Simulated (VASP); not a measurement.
A run of VASP 6.6.1 is set up as follows.

Contents of INCAR:

```
  ADDGRID = False
  ALGO = Normal
  EDIFF = 1E-8
  ENCUT = 900
  ISIF = 2
  ISMEAR = 0
  LASPH = True
  LCHARG = False
  LMIXTAU = True
  LREAL = False
  LWAVE = False
  METAGGA = R2SCAN
  NELM = 100
  PREC = Accurate
  SIGMA = 0.05
```

The input KPOINTS:

```
k-points
0
Gamma
  11 11 11
```

File POSCAR:

```
YZn
1.0
    3.5600000000      0.0000000000      0.0000000000
    0.0000000000      3.5600000000      0.0000000000
    0.0000000000      0.0000000000      3.5600000000
Y Zn
1 1
Direct
    0.0000000000      0.0000000000      0.0000000000
    0.5000000000      0.5000000000      0.5000000000
```

Potentials or basis: VASP PAW PBE potentials, release 64 (Y_sv, Zn).

Launch:

```sh
$ cat potpaw_PBE.64/Y_sv/POTCAR potpaw_PBE.64/Zn/POTCAR > POTCAR
$ mpirun -np 1 vasp_std > vasp.out
```

**Question.** What does it give for the pressure?

**Answer.** 0.5 GPa.

**Question.** Estimate the band gap on the k mesh.

**Answer.** None (metal or under the smearing width).

Caveat: the PAW data sets were made with another functional, which shifts forces and pressure a little.

The r2SCAN single point behind this (2 atoms in its input) took 6.2 min of wall time on one MPI rank of Intel Xeon Platinum 8375C (Ice Lake). The host was shared, so the time is rough.
